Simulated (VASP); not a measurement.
# Sr3Hg (P1) in VASP: single point with PBEsol

Aim: the single point of Sr3Hg with PBEsol.

Everything below comes from runs of VASP 6.6.1. Logs are shortened: lines on timing, memory, paths and dates and some standing lists are left out, and cuts for length are marked.

### Step 1. The cell of the first run

The typed cell holds 4 atoms: a = 5.513 Å, b = 5.513 Å, c = 5.513 Å, α = 90.00°, β = 90.00°, γ = 90.00°.

### Step 2. Single point, PBEsol (one atom moved)

INCAR

```
SYSTEM = Sr3Hg
PREC = Accurate ; ENCUT = 520
EDIFF = 1E-6 ; ISMEAR = 0
SIGMA = 0.1 ; LREAL = .FALSE.
LASPH = .TRUE. ; NELM = 80
ALGO = Fast ; ISIF = 2
LWAVE = .FALSE. ; LCHARG = .FALSE.
GGA = PS ; NBANDS = 29
```

KPOINTS

```
Automatic mesh
0
G
  8 8 8
  0 0 0
```

POSCAR

```
Sr3Hg
1.0
    5.5130000000      0.0000000000      0.0000000000
    0.0000000000      5.5130000000      0.0000000000
    0.0000000000      0.0000000000      5.5130000000
Sr Hg
3 1
Direct
    0.5000000000      0.5000000000      0.0000000000
    0.5000000000      0.0000000000      0.5000000000
    0.0017250136      0.4994612734      0.5079593688
    0.0000000000      0.0000000000      0.0000000000
```

Potentials or basis: VASP PAW PBE potentials, release 64 (Sr_sv, Hg).

Launch:

```console
> cat potpaw_PBE.64/Sr_sv/POTCAR potpaw_PBE.64/Hg/POTCAR > POTCAR
> mpirun -np 1 vasp_std > vasp.out
```

OUTCAR:

```text
SYSTEM = Sr3Hg
   PREC = Accurate
   ENCUT = 520
   EDIFF = 1E-6
   ISMEAR = 0
   LREAL = .FALSE.
   LASPH = .TRUE.
   NELM = 80
   ISIF = 2
   GGA = PS

 ion  position               nearest neighbor table
   1  0.500  0.500  0.000-   3 3.86   3 3.87   2 3.90   4 3.90   2 3.90   2 3.90   4 3.90   2 3.90
                             4 3.90   4 3.90   3 3.92   3 3.94
   2  0.500  0.000  0.500-   3 3.89   3 3.89   4 3.90   1 3.90   4 3.90   1 3.90   1 3.90   1 3.90
                             4 3.90   4 3.90   3 3.90   3 3.91
   3  0.002  0.499  0.508-   1 3.86   4 3.87   4 3.87   1 3.87   2 3.89   2 3.89   2 3.90   2 3.91
                             1 3.92   4 3.93   4 3.93   1 3.94
   4  0.000  0.000  0.000-   3 3.87   3 3.87   1 3.90   2 3.90   1 3.90   2 3.90   1 3.90   2 3.90
                             2 3.90   1 3.90   3 3.93   3 3.93

  LATTYP: Found a simple cubic cell.
 ALAT       =     5.5130000000

  Lattice vectors:

 A1 = (   5.5130000000,   0.0000000000,   0.0000000000)
 A2 = (   0.0000000000,   5.5130000000,   0.0000000000)
 A3 = (   0.0000000000,   0.0000000000,   5.5130000000)

Analysis of symmetry for initial positions (statically):
=====================================================================
 Subroutine PRICEL returns:
 Original cell was already a primitive cell.

 Routine SETGRP: Setting up the symmetry group for a
 simple cubic supercell.

 Subroutine GETGRP returns: Found  1 space group operations
 (whereof  1 operations were pure point group operations)
 out of a pool of 48 trial point group operations.

The static configuration has the point symmetry C_1 .

Analysis of symmetry for dynamics (positions and initial velocities):
=====================================================================
 Subroutine PRICEL returns:
 Original cell was already a primitive cell.

 Routine SETGRP: Setting up the symmetry group for a
 simple cubic supercell.

 Subroutine GETGRP returns: Found  1 space group operations
 (whereof  1 operations were pure point group operations)
 out of a pool of 48 trial point group operations.

The dynamic configuration has the point symmetry C_1 .

 Subroutine INISYM returns: Found  1 space group operations
 (whereof  1 operations are pure point group operations),
 and found     1 'primitive' translations

----------------------------------------------------------------------------------------

                                     Primitive cell

  volume of cell :     167.5575

  direct lattice vectors                    reciprocal lattice vectors
     5.513000000  0.000000000  0.000000000     0.181389443  0.000000000  0.000000000
     0.000000000  5.513000000  0.000000000     0.000000000  0.181389443  0.000000000
     0.000000000  0.000000000  5.513000000     0.000000000  0.000000000  0.181389443

  length of vectors
     5.513000000  5.513000000  5.513000000     0.181389443  0.181389443  0.181389443

  position of ions in fractional coordinates (direct lattice)
     0.500000000  0.500000000  0.000000000
     0.500000000  0.000000000  0.500000000
     0.001725014  0.499461273  0.507959369
     0.000000000  0.000000000  0.000000000

  ion indices of the primitive-cell ions
   primitive index   ion index
                 1           1
                 2           2
                 3           3
                 4           4

----------------------------------------------------------------------------------------

 KPOINTS: Automatic mesh

Automatic generation of k-mesh.
 Grid dimensions read from file:
 generate k-points for:    8    8    8

 Generating k-lattice:

  Cartesian coordinates                     Fractional coordinates (reciprocal lattice)
     0.022673680  0.000000000  0.000000000     0.125000000  0.000000000  0.000000000
     0.000000000  0.022673680  0.000000000     0.000000000  0.125000000  0.000000000
     0.000000000  0.000000000  0.022673680     0.000000000  0.000000000  0.125000000

  Length of vectors
     0.022673680  0.022673680  0.022673680

  Shift w.r.t. Gamma in fractional coordinates (k-lattice)
     0.000000000  0.000000000  0.000000000

 Subroutine IBZKPT returns following result:
 ===========================================

 Found    260 irreducible k-points:

 Following reciprocal coordinates:
            Coordinates               Weight
  0.000000  0.000000  0.000000      1.000000
  0.125000  0.000000  0.000000      2.000000
  0.000000  0.125000  0.000000      2.000000
  0.000000  0.000000  0.125000      2.000000
  0.250000  0.000000  0.000000      2.000000
  0.000000  0.250000  0.000000      2.000000
[... 16 lines left out ...]
 -0.125000  0.250000  0.000000      2.000000
 -0.250000  0.000000  0.125000      2.000000
 [... further k-points ...]
   k-points           NKPTS =    260   k-points in BZ     NKDIM =    260   number of bands    NBANDS=     29
   number of dos      NEDOS =    301   number of ions     NIONS =      4
   total plane-waves  NPLWV =  74088
   dimension x,y,z NGX =    42 NGY =   42 NGZ =   42
   dimension x,y,z NGXF=    84 NGYF=   84 NGZF=   84
   ions per type =               3   1
   NGX,Y,Z   is equivalent  to a cutoff of  12.67, 12.67, 12.67 a.u.
   NGXF,Y,Z  is equivalent  to a cutoff of  25.33, 25.33, 25.33 a.u.
 SYSTEM =  Sr3Hg
   PREC   = accura    normal or accurate (medium, high low for compatibility)
   ISTART =      0    job   : 0-new  1-cont  2-samecut
   ICHARG =      2    charge: 1-file 2-atom 10-const
   ISPIN  =      1    spin polarized calculation?
   LNONCOLLINEAR =      F non collinear calculations
   LSORBIT =      F    spin-orbit coupling
   LASPH  =      T    aspherical Exc in radial PAW
   ENCUT  =  520.0 eV  38.22 Ry    6.18 a.u.  10.25 10.25 10.25*2*pi/ulx,y,z
   NELM   =     80;   NELMIN=  2; NELMDL= -5     # of ELM steps
   EDIFF  = 0.1E-05   stopping-criterion for ELM
   LREAL  =      F    real-space projection
   EDIFFG = 0.1E-04   stopping-criterion for IOM
   NSW    =      0    number of steps for IOM
   IBRION =     -1    ionic relax: 0-MD 1-quasi-New 2-CG
   NFREE  =      0    steps in history (QN), initial steepest desc. (CG)
   ISIF   =      2    stress and relaxation
   ISYM   =      2    0-nonsym 1-usesym 2-fastsym
   POTIM  = 0.5000    time-step for ionic-motion
   TEBEG  =    0.0;   TEEND  =   0.0 temperature during run
   PSTRESS=    0.0 pullay stress
   NELECT =      42.0000    total number of electrons
   NUPDOWN=      -1.0000    fix difference up-down
   EMIN   =  10.00;   EMAX   =-10.00  energy-range for DOS
   EFERMI =   0.00;   METHOD = LEGACY
   ISMEAR =     0;   SIGMA  =   0.10  broadening in eV -4-tet -1-fermi 0-gaus
   EFERMI_NEDOS =   21; number of points for ismear=-14 and -15
   IALGO  =     68    algorithm
   IMIX   =      4    mixing-type and parameters
     AMIX     =   0.40;   BMIX     =  1.00
     AMIX_MAG =   1.60;   BMIX_MAG =  1.00
  volume/ion in A,a.u.               =      41.89       282.68
  Fermi-wavevector in a.u.,A,eV,Ry     =   1.032214  1.950602 14.496554  1.065467
  Thomas-Fermi vector in A             =   2.166401
   LORBIT       =      0    0 simple, 1 ext, 2 COOP (PROOUT), +10 PAW based schemes
   GGA     = PS    functional components
   LHFCALC =     F    Hartree Fock is set to
   AEXX    =    0.0000 exact exchange contribution
   IVDW    =     0    specifies the selected vdW correction
   LEPSILON=     F    determine dielectric tensor
   LRPA    =     F    only Hartree local field effects (RPA)
 non-spin polarized calculation
 RMM-DIIS sequential band-by-band and
 Gauss-broadening in eV      SIGMA  =   0.10
  energy-cutoff  :      520.00
  volume of cell :      167.56
 maximum number of plane-waves:      4632
 NGX is ok and might be reduce to    42
   NGX = 21   NGY = 21   NGZ = 21

 number of electron      42.0000002 magnetization

 Free energy of the ion-electron system (eV)
  ---------------------------------------------------
  ext. energy  EPLUGINS =         0.00000000
  ---------------------------------------------------
  free energy    TOTEN  =        -6.53886196 eV

  energy without entropy =       -6.50203765  energy(sigma->0) =       -6.52044980

 E-fermi :   1.9642     XC(G=0):  -8.3229

 val. band max:        1.9594756193   @ k =   0.1250  -0.1250   0.2500
 cond. band min:       1.9678614693   @ k =  -0.1250  -0.2500   0.2500
 fundamental gap:      0.0083858500
 Fermi energy:         1.9641709466

 k-point     1 :       0.0000    0.0000    0.0000
  band No.  band energies     occupation
      1     -34.3476      2.00000
      2     -34.3004      2.00000
      3     -34.3002      2.00000
      4     -16.5118      2.00000
      5     -16.5113      2.00000
      6     -16.5112      2.00000
[... 21 lines left out ...]
     28       4.3827      0.00000
     29       5.7529      0.00000

 k-point     2 :       0.1250    0.0000    0.0000
  band No.  band energies     occupation
      1     -34.3460      2.00000
      2     -34.3018      2.00000
      3     -34.3004      2.00000
      4     -16.5049      2.00000
      5     -16.5044      2.00000
      6     -16.5008      2.00000
[... 21 lines left out ...]
     28       4.5244      0.00000
     29       5.6369      0.00000

 k-point     3 :       0.0000    0.1250    0.0000
  band No.  band energies     occupation
      1     -34.3460      2.00000
      2     -34.3020      2.00000
      3     -34.3002      2.00000
      4     -16.5049      2.00000
      5     -16.5044      2.00000
      6     -16.5007      2.00000
[... 21 lines left out ...]
     28       4.5244      0.00000
     29       5.6327      0.00000

 k-point     4 :       0.0000    0.0000    0.1250
  band No.  band energies     occupation
      1     -34.3460      2.00000
      2     -34.3020      2.00000
      3     -34.3002      2.00000
      4     -16.5048      2.00000
      5     -16.5044      2.00000
      6     -16.5009      2.00000
[... 597 lines left out ...]
     28       4.5369      0.00000
     29       5.1907      0.00000

 k-point    23 :      -0.1250    0.2500    0.0000
  band No.  band energies     occupation
      1     -34.3402      2.00000
      2     -34.3066      2.00000
      3     -34.3013      2.00000
      4     -16.4985      2.00000
      5     -16.4786      2.00000
      6     -16.4471      2.00000
[... 21 lines left out ...]
     28       4.5376      0.00000
     29       5.1916      0.00000

 k-point    24 :      -0.2500    0.0000    0.1250
  band No.  band energies     occupation
      1     -34.3402      2.00000
      2     -34.3064      2.00000
      3     -34.3015      2.00000
      4     -16.4989      2.00000
      5     -16.4785      2.00000
      6     -16.4469      2.00000
[... 21 lines left out ...]
     28       4.5381      0.00000
     29       5.1870      0.00000

 [... further k-points ...]
[... 5 lines left out ...]
  --------------------------------------------------------------------------------------
  -------------------------------------------------------------------------------------
  Total       -1.1744422     -1.1813003     -1.1785768     -0.0000969      0.0002767      0.0016239
  in kB      -11.2299609    -11.2955376    -11.2694963     -0.0009269      0.0026460      0.0155279
  external PRESSURE =     -11.2649983 kB  Pullay stress =       0.0000000 kB

 VOLUME and BASIS-vectors are now :
 -----------------------------------------------------------------------------
  energy-cutoff  :      520.00
  volume of cell :      167.56
      direct lattice vectors                 reciprocal lattice vectors
     5.513000000  0.000000000  0.000000000     0.181389443  0.000000000  0.000000000
     0.000000000  5.513000000  0.000000000     0.000000000  0.181389443  0.000000000
     0.000000000  0.000000000  5.513000000     0.000000000  0.000000000  0.181389443

 POSITION                                       TOTAL-FORCE (eV/Angst)
 -----------------------------------------------------------------------------------
      2.75650      2.75650      0.00000         0.016349      0.000806      0.075246
      2.75650      0.00000      2.75650         0.016311     -0.005087     -0.011906
      0.00951      2.75353      2.80038        -0.036745      0.003314     -0.049021
      0.00000      0.00000      0.00000         0.004085      0.000966     -0.014319
 -----------------------------------------------------------------------------------
    total drift:                               -0.000017      0.000001      0.000014

  FREE ENERGIE OF THE ION-ELECTRON SYSTEM (eV)
  ---------------------------------------------------
  free  energy   TOTEN  =        -6.5388619582 eV

  energy  without entropy=       -6.5020376479  energy(sigma->0) =       -6.52044980
```

It took 61 min on 1 thread of Intel Xeon 8259CL, shared host; peak memory 1.1 GiB.

What came out:

```
Free energy            : -6.5389 eV
Pressure               : -1.1 GPa
Largest force          : 0.077 eV/Å
Band gap on the k mesh : zero (bands 21 and 22 overlap by 0.57 eV)
```

Forces on the atoms (eV/Å):
```
Sr   0.016  0.001  0.075
Sr   0.016 -0.005 -0.012
Sr  -0.037  0.003 -0.049
Hg   0.004  0.001 -0.014
```

Caveat: the cell differs from its parent crystal (one atom moved); the PAW data sets were made with another functional, which shifts forces and pressure a little; spin-orbit coupling is left out, which moves the levels of the heavy elements.
